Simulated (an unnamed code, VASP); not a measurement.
**Te2Mo: VASP beside the unnamed code**

Aim: how closely do two programs agree when they are given the same cell, functional and k mesh? Of the first pair: The structure shown is the start of the unnamed-code relaxation below; VASP solves that cell, so the two are compared at the walk's first step.

Calculated with the unnamed code; plane waves, with VASP 6.6.1 beside it; PBE.

**1. The starting structure**

The cell holds 3 atoms: 2 Te and 1 Mo. Its edges and angles: a = 3.502 Å, b = 3.502 Å, c = 30.855 Å, α = 90.0°, β = 90.0°, γ = 120.0°. Vacuum lies along c. The height across the vacuum is the one that the program set for its solve, not the one typed.

**2. The unnamed code: relaxation, PBE**

The unnamed code runs on its default PAW (the set named soft_2) files.

The two programs are compared at the cell with which this relaxation starts, whose forces are those of its first step.

Contents of input.yaml:

```yaml
crystal:
  lattice:
    - [3.50206483, 0.0, 0.0]
    - [-1.75103241, 3.03287711, 0.0]
    - [0.0, 0.0, 19.58657358]
  atoms:
    - { symbol: Te, position: [0.0, 0.0, 0.59005189] }
    - { symbol: Te, position: [0.0, 0.0, 0.40994811] }
    - { symbol: Mo, position: [0.66666667, 0.33333333, 0.5] }
  periodic: [true, true, false]
kpoints:
  mp_grid: { grid: [9, 9, 1] }
scf:
  occupations: { method: fermi_dirac, width: 0.05 }
hamiltonian:
  xc: pbe
  pseudopotentials: { kind: paw }
output:
  forces: true
  stress: true
relax:
  f_tol: 0.02
  max_steps: 50
  cell: {}
```

Command:

```bash
$ dft run input.yaml --threads 4 --pin off --max-ram 8192MiB --backend cpu --events-out ev --progress --plain --runs-dir out
```

Numbers of over 12 decimals in the logs are rounded to 6 here.

Output:

```text
Warning: crystal.periodic: the lattice vector that does not repeat stood 0.000° off the slab's normal, 19.587 Å along it as the deck builds it. The run solves the slab on a vector along the normal, 30.855 Å long, with every atom where it was (on the deck's vector they left 16.06 Å outside them, and the widest stretch free of ions among them is 1.76 Å). A fractional position that the run reports is one of the run's ce [...]
crystal.periodic: the lattice vector that does not repeat stood 0.000° off the slab's normal, 19.587 Å along it as the deck builds it. The run solves the slab on a vector along the normal, 30.855 Å long, with every atom where it was (on the deck's vector they left 16.06 Å outside them, and the widest stretch free of ions among them is 1.76 Å). A fractional position that the run reports is one of the run's cell, which [...]
Engine: dft, x86_64-unknown-linux-gnu
Pseudopotentials: kind: paw
Pseudopotential: Te, paw, valence charge 16, recommended cutoff 420 eV (normal), Te.paw
Pseudopotential: Mo, paw, valence charge 14, recommended cutoff 420 eV (normal), Mo.paw
Functional definition: PBE
  parameter kappa = 0.804
  parameter beta = 0.066725
  exchange = pbe_x(kappa = kappa, mu = beta*pi^2/3)
  correlation = pbe_c(beta = beta)
Crystal: 3 atoms, lattice volume = 327.724 Å³
Basis set: ecut = 420 eV, 6385 PW (Γ), exchange–correlation on 48×48×432 points (8 copies of the dense FFT grid, shifted against one another)
Bands: 28, of which v1, the nominal top of the filled ones, is band 23 counted from 1 (22 counted from 0)
Symmetry: 12 space group operations
Space group: P-6m2 (ITA 187), of the structure as read, at distance tolerance 6.9e-5 Å
k-points: 12 of 81 (time reversal used)
Non-local potential: Te, projectors of the file, l = 0: 2, l = 1: 2, l = 2: 2, l = 3: 2
Non-local potential: Mo, projectors of the file, l = 0: 3, l = 1: 2, l = 2: 2, l = 3: 1
PAW form: soft (Blöchl's): semilocal exchange-correlation on the pseudo side does not see the compensation charge
PAW one-centre angular grid: Te, 590 points (default); XC on 64 Gauss nodes
PAW one-centre angular grid: Mo, 590 points (default); XC on 64 Gauss nodes
Initial density: superposition of atomic densities (neutral atoms: chi_scale 0, normalization atom), corrected by the library's trained network
Initial wavefunctions: pseudopotential atomic-orbital guess
Functional: x = pbe(κ = 0.804, μ = 0.219515), c = pbe(β = 0.066725)
SCF iter   1: F=—  HF=-18916.646142 eV  |F-HF|=—  |Δ(HF+E_count)|=         —  Δρ=2.37e-3  dr2=8.19e-3  ethr=1.77e-3  ⟨swp⟩=17.1  Hψ=2586  notcnv=0
preconditioner: auto → Resta (q_TF=auto, 1.967 Å⁻¹)  ε∞=2.4  [insulator: Δε(μ)=1.144 eV  Ē_g=7.436 eV  σ=0.050 eV  W_gap=1.00  n_scr=18 (ndim 8)  ℏωp=8.7 eV  f_vac=0.752  D(μ)=0.00/eV (n_scr^D=0)  ε∞_Penn≈2.4  vacuum switching on, ρ_ref=4.0e-3 e/Å³]
[...]
SCF iter   7: F=—  HF=-18916.484568 eV  |F-HF|=—  |Δ(HF+E_count)|=   4.22e-5  Δρ=4.55e-5  dr2=1.54e-5  ethr=6.19e-7  ⟨swp⟩=2.3  Hψ=446  notcnv=0  defer=2
SCF iter   8: F=-18916.484565 eV  HF=-18916.484565 eV  |F-HF|=1.00e-7  |Δ(HF+E_count)|=   2.77e-6  Δρ=6.62e-6  dr2=2.32e-7  ethr=6.52e-10  ⟨swp⟩=6.2  Hψ=1998  notcnv=0
SCF 2 converged in 8 iterations: F = -18916.484565 eV  dr2 = 2.32e-7
relax step   2: F+E_penalty+E_count = -18916.48456484 eV  Δ(F+E_penalty+E_count) = +1.708e-1 eV  max|allowed force component| = 1.571e0 eV/Å  Δτ_max = 0.1950 Å  P = -2.562 N/m  Ω = 334.458 Å³  energy of the carried Pulay correction = -3.009e-4 eV  fix = [c, alpha, beta]  (8 SCF iters, dr2 threshold 3.00e-7 eV, rejected (line search))
[...]
relax step   3: F+E_penalty+E_count = -18916.72656737 eV  Δ(F+E_penalty+E_count) = -7.120e-2 eV  max|allowed force component| = 1.706e-1 eV/Å  Δτ_max = 0.0551 Å  P = -0.491 N/m  Ω = 338.802 Å³  energy of the carried Pulay correction = -4.918e-4 eV  fix = [c, alpha, beta]  reactions: c +0.000 N/m  (11 SCF iters, accepted)
[...]
relax step   4: F+E_penalty+E_count = -18916.72903915 eV  Δ(F+E_penalty+E_count) = -2.472e-3 eV  max|allowed force component| = 4.459e-3 eV/Å  Δτ_max = 0.0115 Å  P = -0.006 N/m  Ω = 337.794 Å³  energy of the carried Pulay correction = -4.477e-4 eV  fix = [c, alpha, beta]  reactions: c +0.000 N/m  (6 SCF iters, dr2 threshold 3.00e-7 eV, accepted)
[...]
relax step   5: F+E_penalty+E_count = -18916.72945678 eV  Δ(F+E_penalty+E_count) = -4.176e-4 eV  max|allowed force component| = 4.410e-3 eV/Å  Δτ_max = 0.0000 Å  P = -0.008 N/m  Ω = 337.794 Å³  fix = [c, alpha, beta]  reactions: c +0.000 N/m  stress off target by 8.00e-3 N/m on what of the cell is left free  SCF on the basis re-selected at this cell (its energy is not comparable with the rows above)  (7 SCF iters)
basis re-selected at this cell: Δ(F+E_penalty+E_count) = -4.176e-4 eV, ΔP = -0.002 N/m vs the last step (what re-selecting the basis moved, of the pressure what is left beyond the Pulay correction that the steps carried, after the strain that the cell walked since its last selection, with what the two solves' SCF thresholds leave and, on support functions, any second-order correction that the steps lacked; it is no m [...]
SCF converged after 7 iterations
Free energy (F): -18916.729457 eV
Harris-Foulkes:  -18916.729457 eV  (|F-HF|=3.50e-8)
Internal energy: -18916.729455 eV  (E = F + TS)
E sigma→0 (E₀):  -18916.729456 eV
Entropy (-TS):   -0.000001 eV (-0.000 meV/atom)
Fermi energy:    -4.330547 eV
--- Per-component energies (eV) ---
  E_band       = -1360.397841
  E_kinetic    = 802.731671
  E_local      = -106109.467401  (includes V_loc(G=0)·N_el)
  E_nonlocal   = -476.424454
  E_hartree    = 52882.549896
  E_xc         = -431.953798
  E_vxc        = -437.156434  (∫ρ·V_xc dr)
  E_paw        = -12526.920547  (= ΣΔE_a)
  E_vpaw       = -905.181081  (= ΣTr[D̂ρ^β])
  E_aug_tail   = -0.000322  (compensation charges beyond the density's cutoff)
  E_ewald      = 46942.755499
  E_smearing   = -0.000001  (= −TS)
  E_closure    = -0.000000  (closes the sum)
  Σ components = -18916.729457   (vs F -18916.729457, Δ=0.00e0)
--- Forces (eV/Å), atoms counted from 1 ---
  atom   1  Te     0.00000000    -0.00000000     0.00441009
  atom   2  Te     0.00000000    -0.00000000    -0.00441009
  atom   3  Mo    -0.00000000     0.00000000    -0.00000000
  max |Σ_I F_I| component: 9.25e-18 eV/Å
--- 2D stress c σ (N/m, compression-positive) ---
       -0.007996       0.000000       0.000000
        0.000000      -0.007996       0.000000
        0.000000       0.000000       0.000000
  P = ½ c Tr σ = -0.0080 N/m
--- Relaxed structure (4 steps of the walk, 3 accepted, 1 SCFs on fresh bases) ---
  F+E_penalty+E_count = -18916.72945678 eV   max|allowed force component| = 4.410e-3 eV/Å   (the final SCF, on the basis selected at the relaxed cell)
  cell:  # Å, volume = 337.7944 Å³
    - [3.555466, -2.9307698456474147e-9, 0.0]
    - [-1.777733, 3.079124, 0.0]
    - [0.0, 0.0, 30.855232]
  atoms:
    - { symbol: Te, position: [-8.635067971604496e-17, 6.167905696957429e-17, 0.375973] }
    - { symbol: Te, position: [-8.635067971604496e-17, 6.167905696957429e-17, 0.258816] }
    - { symbol: Mo, position: [0.666667, 0.333333, 0.317395] }
```

Wall time 12 s (4 threads of Intel Xeon Platinum 8375C at 2.90GHz (Ice Lake), shared host); peak memory 0.67 GiB.

**3. VASP: single point, PBE, start cell, pair 1**

The same cell, functional, mesh and smearing now go to VASP, with its own data sets.

Lines of VASP's logs that name or quote its potential files are left out.

Contents of INCAR:

```
SYSTEM = Te2Mo
PREC = Accurate
ENCUT = 400
EDIFF = 1E-06
NELM = 120
ISMEAR = -1
SIGMA = 0.05
LREAL = .FALSE.
ALGO = Normal
GGA = PE
NBANDS = 19
LASPH = .TRUE.
LORBIT = 11
LWAVE = .FALSE.
LCHARG = .FALSE.
ISIF = 2
LDIPOL = .TRUE.
IDIPOL = 3
DIPOL = 0.5 0.5 0.317
LVHAR = .TRUE.
GGA_COMPAT = .FALSE.
EFERMI = MIDGAP
NELMDL = -8
KPAR = 2
```

Contents of POSCAR:

```
Te2Mo
1.0
    3.5020650000      0.0000000000      0.0000000000
   -1.7510320000      3.0328770000      0.0000000000
    0.0000000000      0.0000000000     30.8552320000
Te Mo
2 1
Direct
    0.9999998096      1.0000000000      0.3745586810
    0.9999998096      1.0000000000      0.2602307123
    0.6666664763      0.3333333333      0.3173946966
```

Contents of KPOINTS:

```
Automatic mesh
0
Gamma
9 9 1
0 0 0
```

The projector-augmented-wave data sets are Te and Mo_sv (PBE family, release 64).

Command:

```bash
$ mpirun -np 2 vasp_std
```

Output:

```text
[banner, memory and clock lines left out]
running    2 mpi-ranks, on    1 nodes
 distrk:  each k-point on    1 cores,    2 groups
 distr:  one band on    1 cores,    1 groups

 POSCAR found type information on POSCAR TeMo
 POSCAR found :  2 types and       3 ions
 LDA part: xc-table for (Slater+PW92), standard interpolation
 POSCAR, INCAR and KPOINTS ok, starting setup
 FFT: planning ... GRIDC
 FFT: planning ... GRID_SOFT
 FFT: planning ... GRID
 WAVECAR not read
 entering main loop
       N       E                     dE             d eps       ncg     rms          rms(c)
DAV:   1     0.117543044913E+03    0.11754E+03   -0.11239E+04   648   0.820E+02
DAV:   2    -0.885716787415E+01   -0.12640E+03   -0.12381E+03   664   0.175E+02
DAV:   3    -0.183854547318E+02   -0.95283E+01   -0.94673E+01   661   0.438E+01
DAV:   4    -0.185647367487E+02   -0.17928E+00   -0.17909E+00   648   0.623E+00
DAV:   5    -0.185667836094E+02   -0.20469E-02   -0.20468E-02   635   0.729E-01
DAV:   6    -0.185668456528E+02   -0.62043E-04   -0.62043E-04   664   0.958E-02
DAV:   7    -0.185668463908E+02   -0.73799E-06   -0.73777E-06   641   0.994E-03
DAV:   8    -0.185668464102E+02   -0.19405E-07   -0.19256E-07   461   0.138E-03    0.162E+01
DAV:   9    -0.181739445011E+02    0.39290E+00   -0.35086E+00   476   0.112E+01    0.641E+00
DAV:  10    -0.181724668161E+02    0.14777E-02   -0.36511E+00   480   0.919E+00    0.450E+00
DAV:  11    -0.179496978416E+02    0.22277E+00   -0.10683E+00   468   0.550E+00    0.143E+00
DAV:  12    -0.179525584168E+02   -0.28606E-02   -0.89486E-02   568   0.163E+00    0.861E-01
DAV:  13    -0.179467766548E+02    0.57818E-02   -0.26822E-02   514   0.982E-01    0.198E-01
DAV:  14    -0.179464929083E+02    0.28375E-03   -0.10625E-03   600   0.193E-01    0.969E-02
[...]
DAV:  19    -0.179469094764E+02   -0.55540E-04   -0.53375E-06   497   0.756E-03    0.299E-03
DAV:  20    -0.179469720313E+02   -0.62555E-04   -0.29079E-06   456   0.507E-03    0.240E-03
DAV:  21    -0.179469958571E+02   -0.23826E-04   -0.42765E-07   440   0.218E-03    0.110E-03
DAV:  22    -0.179470080194E+02   -0.12162E-04   -0.33229E-07   438   0.142E-03    0.847E-04
DAV:  23    -0.179470126238E+02   -0.46045E-05   -0.84737E-08   386   0.122E-03    0.470E-04
DAV:  24    -0.179470149405E+02   -0.23167E-05   -0.41181E-08   356   0.564E-04    0.403E-04
DAV:  25    -0.179470162331E+02   -0.12926E-05   -0.19568E-08   343   0.550E-04    0.861E-05
DAV:  26    -0.179470169618E+02   -0.72870E-06   -0.73935E-09   307   0.280E-04
   1 F= -.17947017E+02 E0= -.17947017E+02  d E =-.830803E-06
```

[end of part 1 of 2]

[Lines on the potential files, build, host, timing and source positions are cut from VASP's logs without a mark.]

[Logs are printed without paths, hosts, clocks, repeated set-up lines and the standing remarks that a program may print on its own settings, such as how far it seeks lower states.]

[Hosts, paths, dates, database ids (printed as entryN), source tags and the programs' standing remarks are cut or masked in the printed files.]

[VASP runs that did not converge can be left out without a line of their own.]
